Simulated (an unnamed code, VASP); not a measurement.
# Cross-check of LuBrO between VASP and the unnamed code, part 2 of 2

One calculation is typed for both programs; each brings its own data sets. How far apart do they land? The cell is taken from a series of runs on this material, whose earlier steps may have relaxed, scaled, displaced or heated it; both programs get it as it stands.

VASP 6.6.1 and the unnamed code.

So far. Step 2 (VASP: single point, HSE06): The data set Lu_3 holds the 4f electrons frozen in the core, so no f bands or f moments appear.

### 3. The unnamed code: single point, HSE06

Level of this step: the unnamed code beside VASP: Kohn-Sham DFT, plane waves, HSE06 (unnamed code).

The unnamed code runs on its default PAW (the set named soft_2) files.

The same cell, functional and mesh now go to the unnamed code.

The input, input.yaml:

```yaml
crystal:
  lattice:
    - [3.7646, 0.0, 0.0]
    - [0.0, 3.7646, 0.0]
    - [0.0, 0.0, 9.954]
  atoms:
    - { symbol: Lu, position: [0.0, 0.5, 0.3885797629] }
    - { symbol: Lu, position: [0.5, 0.0, 0.6114202371] }
    - { symbol: Br, position: [0.5, 0.0, 0.2245546715] }
    - { symbol: Br, position: [0.0, 0.5, 0.7754453285] }
    - { symbol: O, position: [0.0, 0.0, 0.5] }
    - { symbol: O, position: [0.5, 0.5, 0.5] }
kpoints:
  mp_grid: { grid: [3, 3, 2] }
hamiltonian:
  xc: hse06
scf:
  occupations: { method: fixed }
  n_extra_bands: 6
  lower_state_search: "off"
  convergence: { dr2_threshold: 1.0e-09 }
output:
  eigenvalues: true
basis:
  ecutwfc: 650
```

Launch:

```sh
dft run input.yaml --threads 8 --pin off --max-ram 18432MiB --backend cpu --events-out ev --progress --plain --runs-dir out
```

Numbers of over 12 decimals in the logs are rounded to 6 here.

Output:

```text
scf.n_extra_bands = 6 over 38 filled bands (N_el = 76.0): the run solves 44 bands
exact exchange: scf.exx.singularity resolves to wigner_seitz, which cuts the screened interaction at the faces of the exchange supercell's Wigner-Seitz cell, so that each pair interacts once, at the shortest of its separations (the periodic images that this leaves out come, for a point-like exchange hole, to about 0.001 eV on a filled level). The cut falls within the interaction's reach, and what an exchange supercel [...]
Engine: dft, aarch64-unknown-linux-gnu
Pseudopotentials: kind: paw
Pseudopotential: Lu, paw, valence charge 25, recommended cutoff 420 eV (normal), Lu.paw
Pseudopotential: Br, paw, valence charge 7, recommended cutoff 420 eV (normal), Br.paw
Pseudopotential: O, paw, valence charge 6, recommended cutoff 420 eV (normal), O.paw
Functional definition: HSE06
  parameter a = 0.25
  parameter omega = 0.11/bohr
  exchange = pbe_x - a*pbe_x_sr(omega) + a*exact_x_sr(omega)
  correlation = pbe_c
davidson cushion auto → on  (no smearing: the cushion is to keep the highest requested band from converging to the state above it; pin scf.eigensolver.cushion to override)
Crystal: 6 atoms, lattice volume = 141.070 Å³
Basis set: ecut = 650 eV, 5281 PW (Γ)
Bands: 44, of which v1, the nominal top of the filled ones, is band 38 counted from 1 (37 counted from 0)
Symmetry: 16 space group operations
Space group: P4/nmm (ITA 129), of the structure as read, at distance tolerance 5.2e-5 Å
k-points: 6 of 18
Non-local potential: Lu, projectors of the file, l = 0: 3, l = 1: 2, l = 2: 2, l = 3: 3
Non-local potential: Br, projectors of the file, l = 0: 2, l = 1: 2, l = 2: 2
Non-local potential: O, projectors of the file, l = 0: 2, l = 1: 2, l = 2: 1
PAW form: soft (Blöchl's): semilocal exchange-correlation on the pseudo side does not see the compensation charge
PAW frozen core: Lu, regenerated for the run's functional, and the local potential with it (the file was generated under x = pbe(κ = 0.804, μ = 0.219515), c = pbe(β = 0.066725))
PAW frozen core: Br, regenerated for the run's functional, and the local potential with it (the file was generated under x = pbe(κ = 0.804, μ = 0.219515), c = pbe(β = 0.066725))
PAW frozen core: O, regenerated for the run's functional, and the local potential with it (the file was generated under x = pbe(κ = 0.804, μ = 0.219515), c = pbe(β = 0.066725))
PAW one-centre angular grid: Lu, 590 points (default); XC on 96 Gauss nodes
PAW one-centre angular grid: Br, 110 points (default); XC on 64 Gauss nodes
PAW one-centre angular grid: O, 110 points (default); XC on 96 Gauss nodes
Initial density: superposition of atomic densities (neutral atoms: chi_scale 0, normalization atom), corrected by the library's trained network
Initial wavefunctions: pseudopotential atomic-orbital guess
Functional: x = pbe(κ = 0.804, μ = 0.219515), c = pbe(β = 0.066725), warm-up for x = pbe(κ = 0.804, μ = 0.219515) + 0.25 (exact − pbe) at short range (hse, ω = 0.207870 Å⁻¹), c = pbe(β = 0.066725); HSE06 as pw.x's `hse` composes it (authors' and Libxc's form: `xc: wpbeh`)
SCF iter   1: F=—  HF=-36177.950065 eV  |F-HF|=—  |Δ(HF+E_count)|=         —  Δρ=2.75e-3  dr2=4.75e-3  ethr=1.77e-3  ⟨swp⟩=8.8  Hψ=1285  notcnv=0
preconditioner: auto → none  [insulator: Δε(μ)=4.322 eV  Ē_g=13.470 eV  n_scr=38 (ndim 8)  ℏωp=26.5 eV  f_vac=0.240]
SCF iter   2: F=—  HF=-36177.955320 eV  |F-HF|=—  |Δ(HF+E_count)|=   5.25e-3  Δρ=1.61e-3  dr2=3.08e-3  ethr=6.26e-6  ⟨swp⟩=5.5  Hψ=1108  notcnv=0  defer=3
SCF iter   3: F=-36177.953532 eV  HF=-36177.953978 eV  |F-HF|=4.46e-4  |Δ(HF+E_count)|=   1.34e-3  Δρ=1.02e-3  dr2=4.35e-4  ethr=4.05e-6  ⟨swp⟩=4.3  Hψ=796  notcnv=0
SCF 1 stopped early in 3 iterations: F = -36177.953532 eV  dr2 = 4.35e-4
  greatest PAW one-centre occupation: 0.998 electrons in one spin orbital (limit 2), on the Lu atom at site 1 (counted from 0), in its partial waves of l = 0
Initial density: handed on by an earlier stage of this run
Initial wavefunctions: those handed on with the density
Functional: x = pbe(κ = 0.804, μ = 0.219515) + 0.25 (exact − pbe) at short range (hse, ω = 0.207870 Å⁻¹), c = pbe(β = 0.066725); HSE06 as pw.x's `hse` composes it (authors' and Libxc's form: `xc: wpbeh`)
Exchange kernel: α = 0.2500, screened, ω = 0.2079 Å⁻¹, Wigner–Seitz truncation, v(0) = 985.5352 eV·Å³, q-mesh 3×3×2, nearest image of the exchange supercell L = 11.29 Å, pair-density grid 24×24×60, without the augmentation charges, whose exchange is taken in its separable form by FFT convolution over the k-point mesh (sized by the pseudopotential files, 32×32×90 at the most), smooth part of the exact exchange by density-matrix convolution
Frozen-core exchange: fock
SCF iter   1: F=—  HF=-36181.774627 eV  |F-HF|=—  |Δ(HF+E_count)|=         —  Δρ=9.41e-3  dr2=8.89e-2  ethr=5.72e-6  ⟨swp⟩=7.7  Hψ=1383  notcnv=0
preconditioner: auto → none  [insulator: Δε(μ)=5.784 eV  Ē_g=16.483 eV  n_scr=38 (ndim 8)  ℏωp=26.5 eV  f_vac=0.240]
SCF iter   2: F=—  HF=-36181.656733 eV  |F-HF|=—  |Δ(HF+E_count)|=   1.18e-1  Δρ=6.34e-3  dr2=4.79e-2  ethr=5.72e-6  ⟨swp⟩=5.2  Hψ=1199  notcnv=0
SCF iter   3: F=—  HF=-36181.614297 eV  |F-HF|=—  |Δ(HF+E_count)|=   4.24e-2  Δρ=2.03e-3  dr2=5.44e-3  ethr=5.72e-6  ⟨swp⟩=4.3  Hψ=1039  notcnv=0
SCF iter   4: F=—  HF=-36181.647914 eV  |F-HF|=—  |Δ(HF+E_count)|=   3.36e-2  Δρ=1.37e-3  dr2=3.34e-3  ethr=3.33e-6  ⟨swp⟩=4.0  Hψ=987  notcnv=0
iter 5 solved again at ethr=2.31e-7 eV; its pass at ethr=3.33e-6 eV (dr2=1.76e-4 eV) is discarded
SCF iter   5: F=—  HF=-36181.646177 eV  |F-HF|=—  |Δ(HF+E_count)|=   1.74e-3  Δρ=3.66e-4  dr2=2.37e-4  ethr=2.31e-7  ⟨swp⟩=2.2  Hψ=1394  notcnv=0
SCF iter   6: F=—  HF=-36181.646131 eV  |F-HF|=—  |Δ(HF+E_count)|=   4.60e-5  Δρ=1.00e-4  dr2=6.38e-5  ethr=2.30e-7  ⟨swp⟩=3.5  Hψ=696  notcnv=0
SCF iter   7: F=—  HF=-36181.646686 eV  |F-HF|=—  |Δ(HF+E_count)|=   5.56e-4  Δρ=2.01e-4  dr2=6.99e-5  ethr=6.98e-9  ⟨swp⟩=5.5  Hψ=1123  notcnv=0  defer=2
SCF iter   8: F=-36181.646662 eV  HF=-36181.646663 eV  |F-HF|=9.97e-7  |Δ(HF+E_count)|=   2.29e-5  Δρ=2.97e-5  dr2=1.86e-6  ethr=6.98e-9  ⟨swp⟩=4.5  Hψ=964  notcnv=0
SCF 2 stopped early in 8 iterations: F = -36181.646662 eV  dr2 = 1.86e-6
hybrid outer 1: dexx = +3.657e-2 eV, tail = 6.37e-4 eV
Exchange kernel: α = 0.2500, screened, ω = 0.2079 Å⁻¹, Wigner–Seitz truncation, v(0) = 985.5352 eV·Å³, q-mesh 3×3×2, nearest image of the exchange supercell L = 11.29 Å, pair-density grid 24×24×60, without the augmentation charges, whose exchange is taken in its separable form by FFT convolution over the k-point mesh (sized by the pseudopotential files, 32×32×90 at the most), smooth part of the exact exchange by density-matrix convolution
Frozen-core exchange: fock
SCF iter   1: F=—  HF=-36181.644529 eV  |F-HF|=—  |Δ(HF+E_count)|=         —  Δρ=8.78e-5  dr2=1.05e-5  ethr=4.19e-6  ⟨swp⟩=2.3  Hψ=585  notcnv=0
preconditioner: auto → none  [insulator: Δε(μ)=5.732 eV  Ē_g=16.137 eV  n_scr=38 (ndim 8)  ℏωp=26.5 eV  f_vac=0.242]
iter 2 solved again at ethr=1.04e-9 eV; its pass at ethr=1.25e-8 eV (dr2=7.93e-7 eV) is discarded
SCF iter   2: F=—  HF=-36181.644542 eV  |F-HF|=—  |Δ(HF+E_count)|=   1.34e-5  Δρ=3.05e-5  dr2=1.60e-6  ethr=1.04e-9  ⟨swp⟩=2.2  Hψ=1649  notcnv=0  defer=1
SCF iter   3: F=—  HF=-36181.644547 eV  |F-HF|=—  |Δ(HF+E_count)|=   5.04e-6  Δρ=1.92e-5  dr2=5.99e-7  ethr=1.04e-9  ⟨swp⟩=4.8  Hψ=967  notcnv=0  defer=1
SCF iter   4: F=—  HF=-36181.644547 eV  |F-HF|=—  |Δ(HF+E_count)|=   1.81e-7  Δρ=5.99e-6  dr2=3.63e-8  ethr=6.98e-10  ⟨swp⟩=4.0  Hψ=714  notcnv=0
SCF iter   5: F=—  HF=-36181.644547 eV  |F-HF|=—  |Δ(HF+E_count)|=   1.00e-7  Δρ=3.15e-6  dr2=7.74e-9  ethr=3.47e-11  ⟨swp⟩=5.8  Hψ=853  notcnv=0  defer=1
SCF iter   6: F=—  HF=-36181.644547 eV  |F-HF|=—  |Δ(HF+E_count)|=   3.42e-9  Δρ=1.33e-6  dr2=1.78e-9  ethr=9.55e-12  ⟨swp⟩=4.0  Hψ=763  notcnv=0
SCF iter   7: F=-36181.644547 eV  HF=-36181.644547 eV  |F-HF|=1.96e-10  |Δ(HF+E_count)|=  3.27e-10  Δρ=2.43e-7  dr2=7.28e-10  ethr=1.71e-12  ⟨swp⟩=4.0  Hψ=727  notcnv=0
SCF 3 converged in 7 iterations: F = -36181.644547 eV  dr2 = 7.28e-10
hybrid outer 2: dexx = +5.056e-6 eV, tail = 1.37e-7 eV, Δε = 8.16e-3 eV (about 2.31e-4 eV left of the loop's levels)
the search or the solves at the SCF's close seem to have found levels that the self-consistency loop had missed (the run counts 1). By its estimate they hold under 1e-12 electrons; where the run keeps them, the occupations were computed again with them
hybrid SCF converged: 2 outer / 15 inner (+3 warm-up), last move |dexx| = 5.06e-6 eV, tail = 1.37e-7 eV
Stability not checked: this state was not tested for a lower state beside it, because the functional holds exact exchange (a hybrid, or Hartree-Fock), whose exchange loop this test does not read (fock_operator; see scf.lower_state_search)
Free energy (F): -36181.644546 eV
Frozen-core exchange: fock
Harris-Foulkes:  -36181.644546 eV  (|F-HF|=1.96e-10)
Internal energy: -36181.644546 eV  (E = F + TS)
E sigma→0 (E₀):  -36181.644546 eV
Fermi energy:    4.633511 eV
--- Per-component energies (eV) ---
  E_band       = -474.760767
  E_kinetic    = 1453.435557
  E_local      = -27994.303316  (includes V_loc(G=0)·N_el)
  E_nonlocal   = 1364.298822
  E_hartree    = 12575.908399
  E_xc         = -883.817057
  E_vxc        = -726.536598  (∫ρ·V_xc dr)
  E_exx        = -279.556475  (= α·E_x^exact, valence–valence)
  E_paw        = -19492.473592  (= ΣΔE_a)
  E_vpaw       = 835.639102  (= ΣTr[D̂ρ^β])
  E_aug_tail   = 0.000933  (compensation charges beyond the density's cutoff)
  E_ewald      = -2927.720965
  E_core_change = 2.583148  (= ΣΔE_core)
  E_smearing   = -0.000000  (= −TS)
  E_closure    = -0.000000  (closes the sum)
  Σ components = -36181.644546   (vs F -36181.644546, Δ=0.00e0)
--- Band table (eV; the first three rows and the last of 6) ---
  k-point 0: bands = [... 34 lower, 4.2004, 4.4669, 4.6335, 4.6335, 10.3670, 10.4506, 11.7349, 12.0997, ... 2 higher]
  k-point 1: bands = [... 34 lower, 4.2160, 4.2186, 4.6224, 4.6224, 10.3763, 10.7366, 11.7489, 12.0998, ... 2 higher]
  k-point 2: bands = [... 34 lower, 4.0586, 4.2430, 4.3471, 4.5734, 11.6895, 11.9157, 12.2902, 12.4725, ... 2 higher]
  k-point 5: bands = [... 34 lower, 3.3665, 4.1079, 4.1270, 4.1841, 11.1788, 11.2609, 12.6810, 12.8219, ... 2 higher]
```

Elapsed: 14 s, on 8 threads of Arm Neoverse V1, shared host; peak memory 2.9 GiB.

In the SCF lines HF is the Harris–Foulkes energy and dr2 the Hartree energy of the density residual, in eV; the loop may stop once dr2 is under the threshold and the program's other checks hold. Hψ counts applications of the Hamiltonian.

### 4. Comparison

Known differences besides the potentials themselves: exact exchange at q = 0 is treated differently, which shows on coarse meshes; VASP keeps PBE cores, the unnamed code makes them for the functional; fixed occupations in the unnamed code, narrow Gaussian smearing in VASP; the data sets hold 76 valence electrons in the unnamed code (on its default PAW (the set named soft_2) files) and 44 in VASP; the cutoff is 650 eV in the unnamed code and 520 eV in VASP; VASP takes a coarser grid for exact exchange (PRECFOCK = Fast). Total energies have different zeros and are not compared.

Compared:

```tsv
quantity	unnamed code	VASP	difference
gap on the k mesh (eV)	5.734	5.694	+0.040
```

A gap on the mesh is an upper bound, since the band edges may lie between its points. VASP's last cycles still show a density residual of 2e-03, so its state may not be settled.

### 5. Summary of results

* difference in gap on the k mesh (single point, HSE06): 0.040 eV

**Reading.** The difference in gap on the k mesh is 0.040 eV (single point, HSE06), within the 0.08 eV picked in this series as the mark of a large difference. The data sets hold unlike numbers of valence electrons (76 in the unnamed code and 44 in VASP), so part of the differences may come from the potentials. How closely two codes agree says nothing of how well the functional describes the real material.

[Lines on the potential files, build, host, timing and source positions are cut from VASP's logs without a mark.]

[Logs are printed without paths, hosts, clocks, repeated set-up lines and the standing remarks that a program may print on its own settings, such as how far it seeks lower states.]

[Hosts, paths, dates, database ids (printed as entryN), source tags and the programs' standing remarks are cut or masked in the printed files.]

[VASP runs that did not converge can be left out without a line of their own.]
